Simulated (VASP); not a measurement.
# NaLi3 (I4/mmm) in VASP: notebook

NaLi3 is run at these levels: PBEsol; tasks: single point.

All numbers are computed with VASP 6.6.1; they aren't measurements. Logs are shortened: lines on timing, memory, paths and dates and some standing lists are left out, and cuts for length are marked.

## (1) The cell of the first run

It takes space group I4/mmm (No. 139, tetragonal). Conventional cell: a = 4.632 Å, b = 4.632 Å, c = 9.296 Å, α = 90.00°, β = 90.00°, γ = 90.00°. Na (site symmetry 4/mmm) has 12 Li at 3.28 Å within 4.3 Å. Within 4.3 Å of Li (site symmetry -4m2) lie 8 Li at 3.28 Å and 4 Na at 3.28 Å. Within 4.3 Å of Li (site symmetry 4/mmm) lie 4 Na at 3.28 Å and 8 Li at 3.28 Å.

## (2) Single point, PBEsol

Contents of INCAR:

```
  PREC = Accurate
  ENCUT = 520
  EDIFF = 1E-6
  ISMEAR = 0
  SIGMA = 0.1
  LREAL = F
  LASPH = T
  NELM = 100
  ALGO = Fast
  ISIF = 2
  LWAVE = F
  LCHARG = F
  GGA = PS
  NBANDS = 16
```

Contents of KPOINTS:

```
Automatic mesh
0
Gamma
  12 12 12
```

Contents of POSCAR:

```
NaLi3
1.0
   -2.3158326200      2.3158326200      4.6481579000
    2.3158326200     -2.3158326200      4.6481579000
    2.3158326200      2.3158326200     -4.6481579000
Na Li
1 3
Direct
    0.0000000000      0.0000000000      0.0000000000
    0.7500000000      0.2500000000      0.5000000000
    0.2500000000      0.7500000000      0.5000000000
    0.5000000000      0.5000000000      0.0000000000
```

Potentials or basis: VASP PAW PBE potentials, release 64 (Na_pv, Li_sv).

On the command line:

```
cat potpaw_PBE.64/Na_pv/POTCAR potpaw_PBE.64/Li_sv/POTCAR > POTCAR
mpirun -np 1 vasp_std > vasp.out
```

OUTCAR:

```text
PREC = Accurate
   ENCUT = 520
   EDIFF = 1E-6
   ISMEAR = 0
   LREAL = F
   LASPH = T
   NELM = 100
   ISIF = 2
   GGA = PS

 ion  position               nearest neighbor table
   1  0.000  0.000  0.000-
   2  0.750  0.250  0.500-
   3  0.250  0.750  0.500-
   4  0.500  0.500  0.000-

  LATTYP: Found a body centered tetragonal cell.
 ALAT       =     4.6316652400
 C/A-ratio  =     2.0071216978

  Lattice vectors:

 A1 = (  -2.3158326200,   2.3158326200,   4.6481579000)
 A2 = (   2.3158326200,  -2.3158326200,   4.6481579000)
 A3 = (   2.3158326200,   2.3158326200,  -4.6481579000)

Analysis of symmetry for initial positions (statically):
=====================================================================
 Subroutine PRICEL returns:
 Original cell was already a primitive cell.

 Routine SETGRP: Setting up the symmetry group for a
 body centered tetragonal supercell.

 Subroutine GETGRP returns: Found 16 space group operations
 (whereof 16 operations were pure point group operations)
 out of a pool of 16 trial point group operations.

The static configuration has the point symmetry D_4h.

Analysis of symmetry for dynamics (positions and initial velocities):
=====================================================================
 Subroutine PRICEL returns:
 Original cell was already a primitive cell.

 Routine SETGRP: Setting up the symmetry group for a
 body centered tetragonal supercell.

 Subroutine GETGRP returns: Found 16 space group operations
 (whereof 16 operations were pure point group operations)
 out of a pool of 16 trial point group operations.

The dynamic configuration has the point symmetry D_4h.

 Subroutine INISYM returns: Found 16 space group operations
 (whereof 16 operations are pure point group operations),
 and found     1 'primitive' translations

----------------------------------------------------------------------------------------

                                     Primitive cell

  volume of cell :      99.7138

[... 87 lines left out ...]
   LNONCOLLINEAR =      F non collinear calculations
   LSORBIT =      F    spin-orbit coupling
   LASPH  =      T    aspherical Exc in radial PAW
   ENCUT  =  520.0 eV  38.22 Ry    6.18 a.u.  10.57 10.57 10.57*2*pi/ulx,y,z
   NELM   =    100;   NELMIN=  2; NELMDL= -5     # of ELM steps
   EDIFF  = 0.1E-05   stopping-criterion for ELM
   LREAL  =      F    real-space projection
   EDIFFG = 0.1E-04   stopping-criterion for IOM
   NSW    =      0    number of steps for IOM
   IBRION =     -1    ionic relax: 0-MD 1-quasi-New 2-CG
   NFREE  =      0    steps in history (QN), initial steepest desc. (CG)
   ISIF   =      2    stress and relaxation
   ISYM   =      2    0-nonsym 1-usesym 2-fastsym
   POTIM  = 0.5000    time-step for ionic-motion
   TEBEG  =    0.0;   TEEND  =   0.0 temperature during run
   PSTRESS=    0.0 pullay stress
   NELECT =      16.0000    total number of electrons
   NUPDOWN=      -1.0000    fix difference up-down
   EMIN   =  10.00;   EMAX   =-10.00  energy-range for DOS
   EFERMI =   0.00;   METHOD = LEGACY
   ISMEAR =     0;   SIGMA  =   0.10  broadening in eV -4-tet -1-fermi 0-gaus
   EFERMI_NEDOS =   21; number of points for ismear=-14 and -15
   IALGO  =     68    algorithm
   IMIX   =      4    mixing-type and parameters
     AMIX     =   0.40;   BMIX     =  1.00
     AMIX_MAG =   1.60;   BMIX_MAG =  1.00
  volume/ion in A,a.u.               =      24.93       168.23
  Fermi-wavevector in a.u.,A,eV,Ry     =   0.889603  1.681107 10.767571  0.791394
  Thomas-Fermi vector in A             =   2.011185
   LORBIT       =      0    0 simple, 1 ext, 2 COOP (PROOUT), +10 PAW based schemes
   GGA     = PS    functional components
   LHFCALC =     F    Hartree Fock is set to
   AEXX    =    0.0000 exact exchange contribution
   IVDW    =     0    specifies the selected vdW correction
   LEPSILON=     F    determine dielectric tensor
   LRPA    =     F    only Hartree local field effects (RPA)
 non-spin polarized calculation
 RMM-DIIS sequential band-by-band and
 Gauss-broadening in eV      SIGMA  =   0.10
  energy-cutoff  :      520.00
  volume of cell :       99.71
 maximum number of plane-waves:      2717
   NGX = 21   NGY = 21   NGZ = 21

 number of electron      16.0000002 magnetization

 Free energy of the ion-electron system (eV)
  ---------------------------------------------------
  ext. energy  EPLUGINS =         0.00000000
  ---------------------------------------------------
  free energy    TOTEN  =        -7.13141799 eV

  energy without entropy =       -7.12198296  energy(sigma->0) =       -7.12670048

 E-fermi :   0.4807     XC(G=0):  -6.8153

 val. band max:        0.4805916083   @ k =   0.4167   0.4167   0.0833
 cond. band min:       0.4890048817   @ k =   0.3333   0.3333   0.1667
 fundamental gap:      0.0084132734
 Fermi energy:         0.4807447161

 k-point     1 :       0.0000    0.0000    0.0000
  band No.  band energies     occupation
      1     -45.8720      2.00000
      2     -45.8647      2.00000
      3     -45.8627      2.00000
      4     -23.7550      2.00000
      5     -23.7550      2.00000
      6     -23.7501      2.00000
[... 433 lines left out ...]
      3     -45.8635      2.00000
      4     -23.7568      2.00000
      5     -23.7554      2.00000
      6     -23.7500      2.00000
[... 8 lines left out ...]
     15       7.6511      0.00000
     16       7.8641      0.00000

 [... further k-points ...]

------------------------ aborting loop because EDIFF is reached ----------------------------------------

  FORCE on cell =-STRESS in cart. coord.  units (eV):
  Direction    XX          YY          ZZ          XY          YZ          ZX
  --------------------------------------------------------------------------------------
  -------------------------------------------------------------------------------------
  Total       -0.2412908     -0.2412908     -0.2073963      0.0000000      0.0000000      0.0000000
  in kB       -3.8770038     -3.8770038     -3.3323949      0.0000000      0.0000000      0.0000000
  external PRESSURE =      -3.6954675 kB  Pullay stress =       0.0000000 kB

 VOLUME and BASIS-vectors are now :
 -----------------------------------------------------------------------------
  energy-cutoff  :      520.00
  volume of cell :       99.71
      direct lattice vectors                 reciprocal lattice vectors
    -2.315832620  2.315832620  4.648157900     0.000000000  0.215905068  0.107569495
     2.315832620 -2.315832620  4.648157900     0.215905068  0.000000000  0.107569495
     2.315832620  2.315832620 -4.648157900     0.215905068  0.215905068  0.000000000

 POSITION                                       TOTAL-FORCE (eV/Angst)
 -----------------------------------------------------------------------------------
      0.00000      0.00000      0.00000        -0.000000     -0.000000     -0.000000
      0.00000      2.31583      2.32408        -0.000000      0.000000     -0.000000
      2.31583      0.00000      2.32408         0.000000     -0.000000      0.000000
      0.00000      0.00000      4.64816        -0.000000     -0.000000     -0.000000
 -----------------------------------------------------------------------------------
    total drift:                               -0.000000     -0.000000      0.000000

  FREE ENERGIE OF THE ION-ELECTRON SYSTEM (eV)
  ---------------------------------------------------
  free  energy   TOTEN  =        -7.1314179944 eV

  energy  without entropy=       -7.1219829586  energy(sigma->0) =       -7.12670048
```

It took 8.4 min on 1 thread of Intel Xeon 6975P-C (Granite Rapids), shared host; peak memory 0.39 GiB.

Results:

```yaml
Free_energy: -7.1314 eV
Band_gap_on_the_k_mesh: zero (bands 8 and 9 overlap by 2.48 eV)
```

Levels at points of the mesh, in eV from the Fermi level:
```csv
k point,band 6,band 7,band 8,band 9,band 10,band 11
"(0.00, 0.00, 0.00)",-24.23,-3.49,1.48,2.85,2.85,3.49
"(0.50, 0.00, 0.00)",-24.23,-1.75,-1.54,0.92,1.46,3.24
"(0.50, 0.50, 0.00)",-24.23,-0.70,-0.41,0.08,0.24,2.04
"(0.50, 0.50, 0.50)",-24.23,-2.13,-1.91,1.55,1.55,3.60
```

Caveat: the cutoff is under 1.25 times the usual one of these potentials, so pressure, stress and relaxed cells hold a basis-set (Pulay) error; the PAW data sets were made with another functional, which shifts forces and pressure a little.

## (3) Single point, PBEsol

Contents of INCAR:

```
SYSTEM = NaLi3
ALGO = Fast
EDIFF = 1E-7
ENCUT = 520
GGA = PS
ISIF = 2
ISMEAR = 0
LASPH = .True.
LCHARG = .False.
LREAL = .False.
LWAVE = .False.
NBANDS = 16
NELM = 60
PREC = Accurate
SIGMA = 0.1
```

Contents of KPOINTS:

```
k-points
0
Gamma
  12 12 12
  0 0 0
```

POSCAR is that of step 2.

Potentials or basis: VASP PAW PBE potentials, release 64 (Na_pv, Li_sv).

On the command line:

```
cat potpaw_PBE.64/Na_pv/POTCAR potpaw_PBE.64/Li_sv/POTCAR > POTCAR
mpirun -np 1 vasp_std > vasp.out
```

OUTCAR:

```text
SYSTEM = NaLi3
   EDIFF = 1E-7
   ENCUT = 520
   GGA = PS
   ISIF = 2
   ISMEAR = 0
   LASPH = .True.
   LREAL = .False.
   NELM = 60
   PREC = Accurate

 ion  position               nearest neighbor table
   1  0.000  0.000  0.000-
   2  0.750  0.250  0.500-
   3  0.250  0.750  0.500-
   4  0.500  0.500  0.000-

[... 654 lines left out ...]
------------------------ aborting loop because EDIFF is reached ----------------------------------------

  FORCE on cell =-STRESS in cart. coord.  units (eV):
  Direction    XX          YY          ZZ          XY          YZ          ZX
  --------------------------------------------------------------------------------------
  -------------------------------------------------------------------------------------
  Total       -0.2399282     -0.2399282     -0.2060102      0.0000000      0.0000000      0.0000000
  in kB       -3.8551091     -3.8551091     -3.3101223      0.0000000      0.0000000      0.0000000
  external PRESSURE =      -3.6734468 kB  Pullay stress =       0.0000000 kB

 VOLUME and BASIS-vectors are now :
 -----------------------------------------------------------------------------
  energy-cutoff  :      520.00
  volume of cell :       99.71
      direct lattice vectors                 reciprocal lattice vectors
    -2.315832620  2.315832620  4.648157900     0.000000000  0.215905068  0.107569495
     2.315832620 -2.315832620  4.648157900     0.215905068  0.000000000  0.107569495
     2.315832620  2.315832620 -4.648157900     0.215905068  0.215905068  0.000000000

 POSITION                                       TOTAL-FORCE (eV/Angst)
 -----------------------------------------------------------------------------------
      0.00000      0.00000      0.00000         0.000000      0.000000      0.000000
      0.00000      2.31583      2.32408         0.000000     -0.000000      0.000000
      2.31583      0.00000      2.32408        -0.000000      0.000000     -0.000000
      0.00000      0.00000      4.64816         0.000000      0.000000      0.000000
 -----------------------------------------------------------------------------------
    total drift:                               -0.000000     -0.000000      0.000000

  FREE ENERGIE OF THE ION-ELECTRON SYSTEM (eV)
  ---------------------------------------------------
  free  energy   TOTEN  =        -7.1314201674 eV

  energy  without entropy=       -7.1219852320  energy(sigma->0) =       -7.12670270
```

OSZICAR:

```text
N       E                     dE             d eps       ncg     rms          rms(c)
DAV:   1     0.914729848732E+02    0.91473E+02   -0.76374E+03  5296   0.962E+02
DAV:   2     0.620727603758E+01   -0.85266E+02   -0.82909E+02  5760   0.262E+02
DAV:   3    -0.659602324884E+01   -0.12803E+02   -0.12600E+02 10016   0.609E+01
[... 21 lines left out ...]
RMM:  25    -0.713141974855E+01   -0.21972E-06   -0.26100E-06  7928   0.827E-03    0.380E-04
RMM:  26    -0.713141987944E+01   -0.13089E-06   -0.17738E-06  7842   0.721E-03    0.824E-05
RMM:  27    -0.713142000724E+01   -0.12780E-06   -0.15904E-06  7754   0.634E-03    0.816E-05
RMM:  28    -0.713142008719E+01   -0.79944E-07   -0.10751E-06  7633   0.551E-03    0.739E-05
RMM:  29    -0.713142016741E+01   -0.80218E-07   -0.99446E-07  7499   0.484E-03
   1 F= -.71314202E+01 E0= -.71267027E+01  d E =-.943494E-02
```

stdout:

```text
POSCAR found type information on POSCAR NaLi
 POSCAR found :  2 types and       4 ions
 scaLAPACK will be used
 -----------------------------------------------------------------------------
|                                                                             |
[... 30 lines left out ...]
 num prob WARNING in EDDRMM: call to ZHEGV failed, returncode =   8  4      5
 num prob WARNING in EDDRMM: call to ZHEGV failed, returncode =   6  3     11
WARNING in EDDRMM: call to ZHEGV failed, returncode =   8  4     11
 num prob  num prob RMM:  28    -0.713142008719E+01   -0.79944E-07   -0.10751E-06  7633   0.551E-03    0.739E-05
 num prob WARNING in EDDRMM: call to ZHEGV failed, returncode =   8  4     10
WARNING in EDDRMM: call to ZHEGV failed, returncode =   8  4     15
```

Wall time 10 min (1 thread of Intel Xeon 6975P-C (Granite Rapids), shared host); peak memory 0.4 GiB.

What came out:

- Free energy: -7.1314 eV
- Band gap on the k mesh: zero (bands 8 and 9 overlap by 2.48 eV)

Caveat: the cutoff is under 1.25 times the usual one of these potentials, so pressure, stress and relaxed cells hold a basis-set (Pulay) error; the PAW data sets were made with another functional, which shifts forces and pressure a little.
